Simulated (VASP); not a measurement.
# PbSeS with r2SCAN: from relaxation to properties

What structure does PbSeS take at this level, and what are its properties? The steps: rough relaxation of the start cell, full relaxation (r2SCAN), second relaxation, single point with fields (r2SCAN), bands along the symmetry lines (r2SCAN), total and projected DOS (r2SCAN), response to an electric field (r2SCAN) and band structure (HSE06). The cell is invented: it takes the structure of a Materials Project entry for HfSeS (space group 156 there), with some of its atoms replaced by other elements, volume scaled by an estimate. It may not be a known or stable phase.

Method: r2SCAN; plane waves and PAW (Pb_d, Se, S), in the first sound run; inputs show where later runs differ, in VASP 6.6.1.

## (1) The starting structure

Before any relaxation, the start is as follows. It takes space group P3m1 (No. 156, trigonal). The conventional cell has a = 4.018 Å, b = 4.018 Å, c = 6.819 Å, α = 90.00°, β = 90.00°, γ = 120.00°. Pb has 3 S at 2.76 Å and 3 Se at 2.90 Å nearest. Nearest to Se lie 3 Pb at 2.90 Å. Nearest to S lie 3 Pb at 2.76 Å. It derives from HfSeS. it takes the structure of a Materials Project entry for HfSeS (space group 156 there), with some of its atoms replaced by other elements, volume scaled by an estimate. Farther neighbours and most contacts between anions are not listed.

## (2) Rough relaxation of the start cell

The start is only an estimate, so a cheap relaxation brings it near a minimum before any careful run. r2SCAN adds the kinetic-energy density, costs more than a GGA and is run with LASPH.

The input, INCAR:

```
SYSTEM = PbSeS
PREC = Normal
ENCUT = 400
EDIFF = 1E-05
NELM = 60
ISMEAR = 0
SIGMA = 0.05
LREAL = .FALSE.
ALGO = Normal
METAGGA = R2SCAN
LASPH = .TRUE.
NBANDS = 19
LORBIT = 11
LWAVE = .FALSE.
LCHARG = .FALSE.
IBRION = 2
NSW = 40
ISIF = 3
EDIFFG = -0.04
```

The input, POSCAR:

```
PbSeS
1.0
    4.0179520000      0.0000000000      0.0000000000
   -2.0089760000      3.4796490000      0.0000000000
    0.0000000000      0.0000000000      6.8193310000
Pb Se S
1 1 1
Direct
    0.0000000000      0.0000000000      0.9881210900
    0.3333333300      0.6666666700      0.2424842600
    0.6666666700      0.3333333300      0.7693946500
```

The input, KPOINTS:

```
Automatic mesh
0
Gamma
5 5 3
0 0 0
```

Potentials, in the order of the species: Pb_d, Se and S (PBE family, release 64).

Command:

```sh
$ mpirun -np 1 vasp_std
```

Log:

```text
[banner, memory and clock lines left out]
running    1 mpi-ranks, on    1 nodes
 distrk:  each k-point on    1 cores,    1 groups
 distr:  one band on    1 cores,    1 groups

 POSCAR found type information on POSCAR PbSeS
 POSCAR found :  3 types and       3 ions
|                                                                             |
|               ----> ADVICE to this user running VASP <----                  |
|                                                                             |
|     You enforced a specific xc type in the INCAR file but a different       |
|     [... a line on the potential file left out ...]
|     I HOPE YOU KNOW WHAT YOU ARE DOING!                                     |
|                                                                             |

 LDA part: xc-table for (None), standard interpolation
 POSCAR, INCAR and KPOINTS ok, starting setup
 FFT: planning ... GRIDC
 FFT: planning ... GRID_SOFT
 FFT: planning ... GRID
 WAVECAR not read
 entering main loop
       N       E                     dE             d eps       ncg     rms          rms(c)
DAV:   1     0.133696184831E+03    0.13370E+03   -0.10244E+04   456   0.107E+03
DAV:   2    -0.661917501817E+02   -0.19989E+03   -0.19445E+03   522   0.300E+02
DAV:   3    -0.843440082786E+02   -0.18152E+02   -0.17902E+02   608   0.101E+02
DAV:   4    -0.848478965035E+02   -0.50389E+00   -0.50334E+00   546   0.197E+01
DAV:   5    -0.848644922669E+02   -0.16596E-01   -0.16594E-01   636   0.361E+00    0.503E+00
DAV:   6    -0.786774841192E+02    0.61870E+01   -0.25899E+00   528   0.288E+01    0.403E+00
DAV:   7    -0.786808839848E+02   -0.33999E-02   -0.25041E-01   535   0.374E+00    0.218E+00
DAV:   8    -0.786957762717E+02   -0.14892E-01   -0.28873E-02   586   0.180E+00    0.431E-01
DAV:   9    -0.786974094245E+02   -0.16332E-02   -0.25992E-03   588   0.368E-01    0.126E-01
DAV:  10    -0.786974550425E+02   -0.45618E-04   -0.41710E-04   510   0.219E-01    0.539E-02
DAV:  11    -0.786975378484E+02   -0.82806E-04   -0.85703E-05   507   0.740E-02    0.380E-02
DAV:  12    -0.786975504291E+02   -0.12581E-04   -0.68093E-06   369   0.221E-02    0.122E-02
DAV:  13    -0.786975509852E+02   -0.55613E-06   -0.51569E-06   303   0.256E-02
   1 F= -.78697551E+02 E0= -.78697545E+02  d E =-.786976E+02
 curvature:   0.00 expect dE= 0.000E+00 dE for cont linesearch  0.000E+00
 trial: gam= 0.00000 g(F)=  0.375E-01 g(S)=  0.197E+00 ort = 0.000E+00 (trialstep = 0.100E+01)
 search vector abs. value=  0.234E+00
 bond charge predicted
       N       E                     dE             d eps       ncg     rms          rms(c)
DAV:   1    -0.804316439948E+02   -0.17341E+01   -0.57587E+01   597   0.105E+02    0.783E+00
DAV:   2    -0.790052422739E+02    0.14264E+01   -0.44446E+00   603   0.406E+01    0.277E+00
DAV:   3    -0.787672966657E+02    0.23795E+00   -0.99644E-01   600   0.160E+01    0.611E-01
DAV:   4    -0.787686209169E+02   -0.13243E-02   -0.61462E-02   637   0.219E+00    0.352E-01
DAV:   5    -0.787698710443E+02   -0.12501E-02   -0.38018E-03   514   0.567E-01    0.179E-01
DAV:   6    -0.787703384898E+02   -0.46745E-03   -0.13967E-03   699   0.377E-01    0.544E-02
DAV:   7    -0.787703389617E+02   -0.47199E-06   -0.80996E-05   528   0.723E-02
   2 F= -.78770339E+02 E0= -.78770339E+02  d E =-.727880E-01
[... from here on, the cycles between the ionic steps are left out ...]
   3 F= -.78786003E+02 E0= -.78786003E+02  d E =-.884521E-01
   4 F= -.78790291E+02 E0= -.78790291E+02  d E =-.428816E-02
   5 F= -.78790592E+02 E0= -.78790592E+02  d E =-.458926E-02
   6 F= -.78791644E+02 E0= -.78791644E+02  d E =-.105141E-02
   7 F= -.78792637E+02 E0= -.78792637E+02  d E =-.204485E-02
   8 F= -.78793278E+02 E0= -.78793278E+02  d E =-.641089E-03
   9 F= -.78795122E+02 E0= -.78795122E+02  d E =-.248460E-02
  10 F= -.78798355E+02 E0= -.78798355E+02  d E =-.571805E-02
  11 F= -.78802331E+02 E0= -.78802331E+02  d E =-.969405E-02
  12 F= -.78806373E+02 E0= -.78806373E+02  d E =-.404201E-02
  13 F= -.78806715E+02 E0= -.78806715E+02  d E =-.438345E-02
  14 F= -.78806721E+02 E0= -.78806721E+02  d E =-.438952E-02
  15 F= -.78806702E+02 E0= -.78806702E+02  d E =-.437033E-02
  16 F= -.78806719E+02 E0= -.78806719E+02  d E =-.438729E-02
  17 F= -.78806719E+02 E0= -.78806719E+02  d E =-.438821E-02
  18 F= -.78807011E+02 E0= -.78807011E+02  d E =-.291107E-03
  19 F= -.78806979E+02 E0= -.78806979E+02  d E =-.259310E-03
  20 F= -.78807007E+02 E0= -.78807007E+02  d E =-.287254E-03
  21 F= -.78807015E+02 E0= -.78807015E+02  d E =-.295283E-03
 curvature:  -0.02 expect dE=-0.116E-04 dE for cont linesearch -0.180E-05
 ZBRENT: accuracy reached
 trial: gam= 0.00000 g(F)=  0.202E-03 g(S)=  0.316E-03 ort =-0.280E-03 (trialstep = 0.134E+01)
 search vector abs. value=  0.518E-03
 bond charge predicted
       N       E                     dE             d eps       ncg     rms          rms(c)
DAV:   1    -0.788104973203E+02   -0.34761E-02   -0.18943E-01   591   0.622E+00    0.362E-01
DAV:   2    -0.788075181541E+02    0.29792E-02   -0.11779E-02   617   0.161E+00    0.146E-01
DAV:   3    -0.788068326167E+02    0.68554E-03   -0.29543E-03   612   0.866E-01    0.297E-02
DAV:   4    -0.788068307893E+02    0.18274E-05   -0.17233E-04   507   0.108E-01    0.189E-02
DAV:   5    -0.788068281242E+02    0.26651E-05   -0.10854E-05   279   0.342E-02
  22 F= -.78806828E+02 E0= -.78806828E+02  d E =0.186596E-03
 trial-energy change:    0.000187  1 .order   -0.000009   -0.000693    0.000675
 step:   0.4281(harm=  0.6779)  dis= 0.00106  next Energy=   -78.807119 (dE=-0.104E-03)
 reached required accuracy - stopping structural energy minimisation
```

Run time: 5.2 min. Hardware: 1 MPI rank of Intel Xeon 6975P-C (Granite Rapids), shared host; peak memory 0.16 GiB.

Lines that name or quote the potential files are left out of all logs, and their timing lines are given in words.

OUTCAR, selected parts (step 2):

```text
ion  position               nearest neighbor table
   1  0.000  0.000  0.988-   3 2.76   3 2.76   3 2.76   2 2.90   2 2.90   2 2.90
   2  0.333  0.667  0.242-   1 2.90   1 2.90   1 2.90
   3  0.667  0.333  0.769-   1 2.76   1 2.76   1 2.76

  LATTYP: Found a hexagonal cell.
 ALAT       =     4.0179520000
 C/A-ratio  =     1.6972156462

 Subroutine GETGRP returns: Found  6 space group operations
 (whereof  6 operations were pure point group operations)

The static configuration has the point symmetry C_3v.

 Found     12 irreducible k-points:

   k-points           NKPTS =     12   k-points in BZ     NKDIM =     12   number of bands    NBANDS=     19

   dimension x,y,z NGX =    20 NGY =   20 NGZ =   36
   dimension x,y,z NGXF=    40 NGYF=   40 NGZF=   72

   ENCUT  =  400.0 eV  29.40 Ry    5.42 a.u.   6.55  6.55 11.12*2*pi/ulx,y,z

   NELECT =      26.0000    total number of electrons

 k-points in reciprocal lattice and weights: Automatic mesh
   0.00000000  0.00000000  0.00000000       0.013
   0.20000000  0.00000000  0.00000000       0.080
   0.40000000 -0.00000000  0.00000000       0.080
   0.20000000  0.20000000  0.00000000       0.080
   0.40000000  0.20000000  0.00000000       0.080
   0.00000000  0.00000000  0.33333333       0.027
   0.20000000  0.00000000  0.33333333       0.080
   0.00000000  0.20000000  0.33333333       0.080
   0.40000000 -0.00000000  0.33333333       0.080
   0.00000000  0.40000000  0.33333333       0.080
   0.20000000  0.20000000  0.33333333       0.160
   0.40000000  0.20000000  0.33333333       0.160

 average (electrostatic) potential at core
       1 -99.8404       2 -58.5918       3 -90.5635

 E-fermi :   3.1404

 k-point     1 :       0.0000    0.0000    0.0000
  band No.  band energies     occupation
    ...
      9       2.0718      2.00000
     10       2.0718      2.00000
     11       2.7642      2.00000
     12       2.8555      2.00000
     13       2.8555      2.00000
     14       3.3516      0.00000
     15       6.6102      0.00000
     16       8.2782      0.00000
     17       8.2782      0.00000
     18      12.0577      0.00000
    ...

 k-point     2 :       0.2000    0.0000    0.0000
  band No.  band energies     occupation
    ...
      9       0.2922      2.00000
     10       1.3932      2.00000
     11       1.4324      2.00000
     12       2.8110      2.00000
     13       2.9026      2.00000
     14       4.4370      0.00000
     15       7.3197      0.00000
     16       8.4931      0.00000
     17       8.7547      0.00000
     18      10.9031      0.00000
    ...

 k-point     3 :       0.4000   -0.0000    0.0000
  band No.  band energies     occupation
    ...
      9      -0.7337      2.00000
     10       0.4047      2.00000
     11       0.7155      2.00000
     12       2.1927      2.00000
     13       2.8041      2.00000
     14       3.8901      0.00000
     15       7.4188      0.00000
     16       8.9154      0.00000
     17       9.4739      0.00000
     18      10.0321      0.00000
    ...

  Total       -0.0981071     -0.0981071     -0.0975729      0.0000000      0.0000000      0.0000000
  in kB       -1.8876894     -1.8876899     -1.8774112      0.0000000      0.0000000      0.0000000
  external PRESSURE =      -1.8842635 kB  Pullay stress =       0.0000000 kB

  energy-cutoff  :      400.00
  volume of cell :       83.27
      direct lattice vectors                 reciprocal lattice vectors
     3.924775966  0.000000000  0.000000000     0.254791613  0.147103987  0.000000000
    -1.962387983  3.398956152  0.000000000    -0.000000000  0.294207973  0.000000000
    -0.000000000 -0.000000000  6.241945090    -0.000000000 -0.000000000  0.160206472

 POSITION                                       TOTAL-FORCE (eV/Angst)
 -----------------------------------------------------------------------------------
     -0.00000     -0.00000      6.19310        -0.000000     -0.000000      0.023402
     -0.00000      2.26597      1.60715         0.000000      0.000000     -0.039640
      1.96239      1.13299      4.68364        -0.000000     -0.000000      0.016238
 -----------------------------------------------------------------------------------
    total drift:                               -0.000002      0.000003      0.008068

  FREE ENERGIE OF THE ION-ELECTRON SYSTEM (eV)
  ---------------------------------------------------
  free  energy   TOTEN  =       -78.8068281242 eV

  energy  without entropy=      -78.8068281240  energy(sigma->0) =      -78.80682812

 reached required accuracy - stopping structural energy minimisation

 total charge
# of ion       s       p       d       tot
------------------------------------------
    1        1.181   0.776   9.893  11.850
    2        1.488   2.315   0.021   3.824
    3        1.360   2.299   0.000   3.659
--------------------------------------------------
tot          4.029   5.390   9.915  19.333

[... 3 further parts left out ...]
```

CONTCAR:

```
PbSeS
   1.00000000000000
     3.9247759657065258    0.0000000000000000    0.0000000000000000
    -1.9623879828532629    3.3989561520137812    0.0000000000000004
    -0.0000000000000001   -0.0000000000000000    6.2419450903544771
  Pb              Se              S
     1     1     1
Direct
     0.0000000000000000    0.0000000000000000    0.9921752513741192
     0.3333333300000021    0.6666666699999979    0.2574754509256790
     0.6666666699999979    0.3333333300000021    0.7503492977002015
```

The gap is read on the k-mesh alone, so it is an upper bound where the band edges lie off the mesh. The bonds form layers, held to each other by dispersion, which r2SCAN holds only at short range, so the spacing between them may come out too wide. This relaxation is a rough one on cheap settings, only to bring the start near its minimum. The PAW data sets were made with PBE, which is usual practice but a small mismatch for other functionals. After so large a change of volume the plane waves of the start cell no longer fit, so the final stress carries a basis-set error. The run keeps the 6 symmetry operations of its start, so it cannot find a distortion of lower symmetry.

Relaxation path:

```
step  energy less that of the first step (eV)  largest force (eV/Å)  pressure (GPa)  volume (Å³)
   1                                   0.0000                0.6878           -3.39        95.34
   2                                  -0.0728                0.4983            1.82        86.36
   3                                  -0.0885                0.2822            0.05        88.84
   4                                  -0.0927                0.1122           -0.05        88.72
   5                                  -0.0930                0.1221           -0.12        88.68
   6                                  -0.0941                0.0899           -0.17        88.37
   7                                  -0.0951                0.0201            0.01        87.44
   8                                  -0.0957                0.0239            0.01        87.25
   9                                  -0.0976                0.0409           -0.01        86.70
  10                                  -0.1008                0.0723            0.05        85.59
  11                                  -0.1048                0.1321            0.18        83.38
  12                                  -0.1088                0.0293           -0.04        83.30
  13                                  -0.1092                0.0565           -0.12        83.27
  14                                  -0.1092                0.0667           -0.13        83.27
  15                                  -0.1092                0.0738           -0.14        83.26
  16                                  -0.1092                0.0624           -0.12        83.26
  17                                  -0.1092                0.0607           -0.13        83.26
  18                                  -0.1095                0.0485            0.04        82.88
  19                                  -0.1094                0.0512            0.09        82.81
  20                                  -0.1095                0.0507            0.10        82.85
  21                                  -0.1095                0.0515            0.14        82.87
  22                                  -0.1093                0.0396           -0.19        83.27
```

```
conventional cell, symmetrised  before  after   change
                         a (Å)   4.018  3.925   -2.3 %
                         b (Å)   4.018  3.925   -2.3 %
                         c (Å)   6.819  6.242   -8.5 %
              volume (Å³/atom)   31.78  27.76  -12.7 %
```

The atoms that moved most (Å, as changes of fractional coordinates times the final cell):

```
atom     dx     dy      dz  length
  S3  0.000  0.000  -0.119   0.119
 Se2  0.000  0.000   0.094   0.094
 Pb1  0.000  0.000   0.025   0.025
```

Final coordinates:

```cif
data_structure
_symmetry_space_group_name_H-M 'P 1'
_symmetry_Int_Tables_number 1
_cell_length_a 3.9248
_cell_length_b 3.9248
_cell_length_c 6.2419
_cell_angle_alpha 90.000
_cell_angle_beta 90.000
_cell_angle_gamma 120.000
_cell_volume 83.27
loop_
_atom_site_label
_atom_site_type_symbol
_atom_site_fract_x
_atom_site_fract_y
_atom_site_fract_z
_atom_site_occupancy
Pb1 Pb 0.00000 0.00000 0.99218 1
Se2 Se 0.33333 0.66667 0.25748 1
S3 S 0.66667 0.33333 0.75035 1
```

A gap read on the k-mesh alone can miss the band edges.

Numbers from this step:

```
electrons                       : 26
bands                           : 19
irreducible k-points            : 12
symmetry operations             : 6
free energy (TOTEN)             : -78.8068 eV
Fermi energy                    : 3.140 eV
pressure                        : -0.1884 GPa
metallic                        : no
valence top at k                : 0, 0, 0.3333
conduction bottom at k          : 0, 0.4, 0.3333
least direct gap at k           : 0, 0, 0
SCF cycles over all ionic steps : 115
gap on the k-mesh               : 0.4059 eV
least direct gap on the k-mesh  : 0.4961 eV
```

It ends with a largest force of 0.040 eV/Å and a pressure of -0.19 GPa.

(Part 1 of 5 ends here.)

[Lines on the potential files, build, host, timing and source positions are cut from VASP's logs without a mark.]

[Logs are printed without paths, hosts, clocks, repeated set-up lines and the standing remarks that a program may print on its own settings, such as how far it seeks lower states.]

[Hosts, paths, dates, database ids (printed as entryN), source tags and the programs' standing remarks are cut or masked in the printed files.]

[A measured line is paired with the nearest computed mode of its activity, which favours agreement.]

[In band tables of VASP the shares of atoms and orbitals are scaled to a sum of 1 inside the atoms' spheres.]
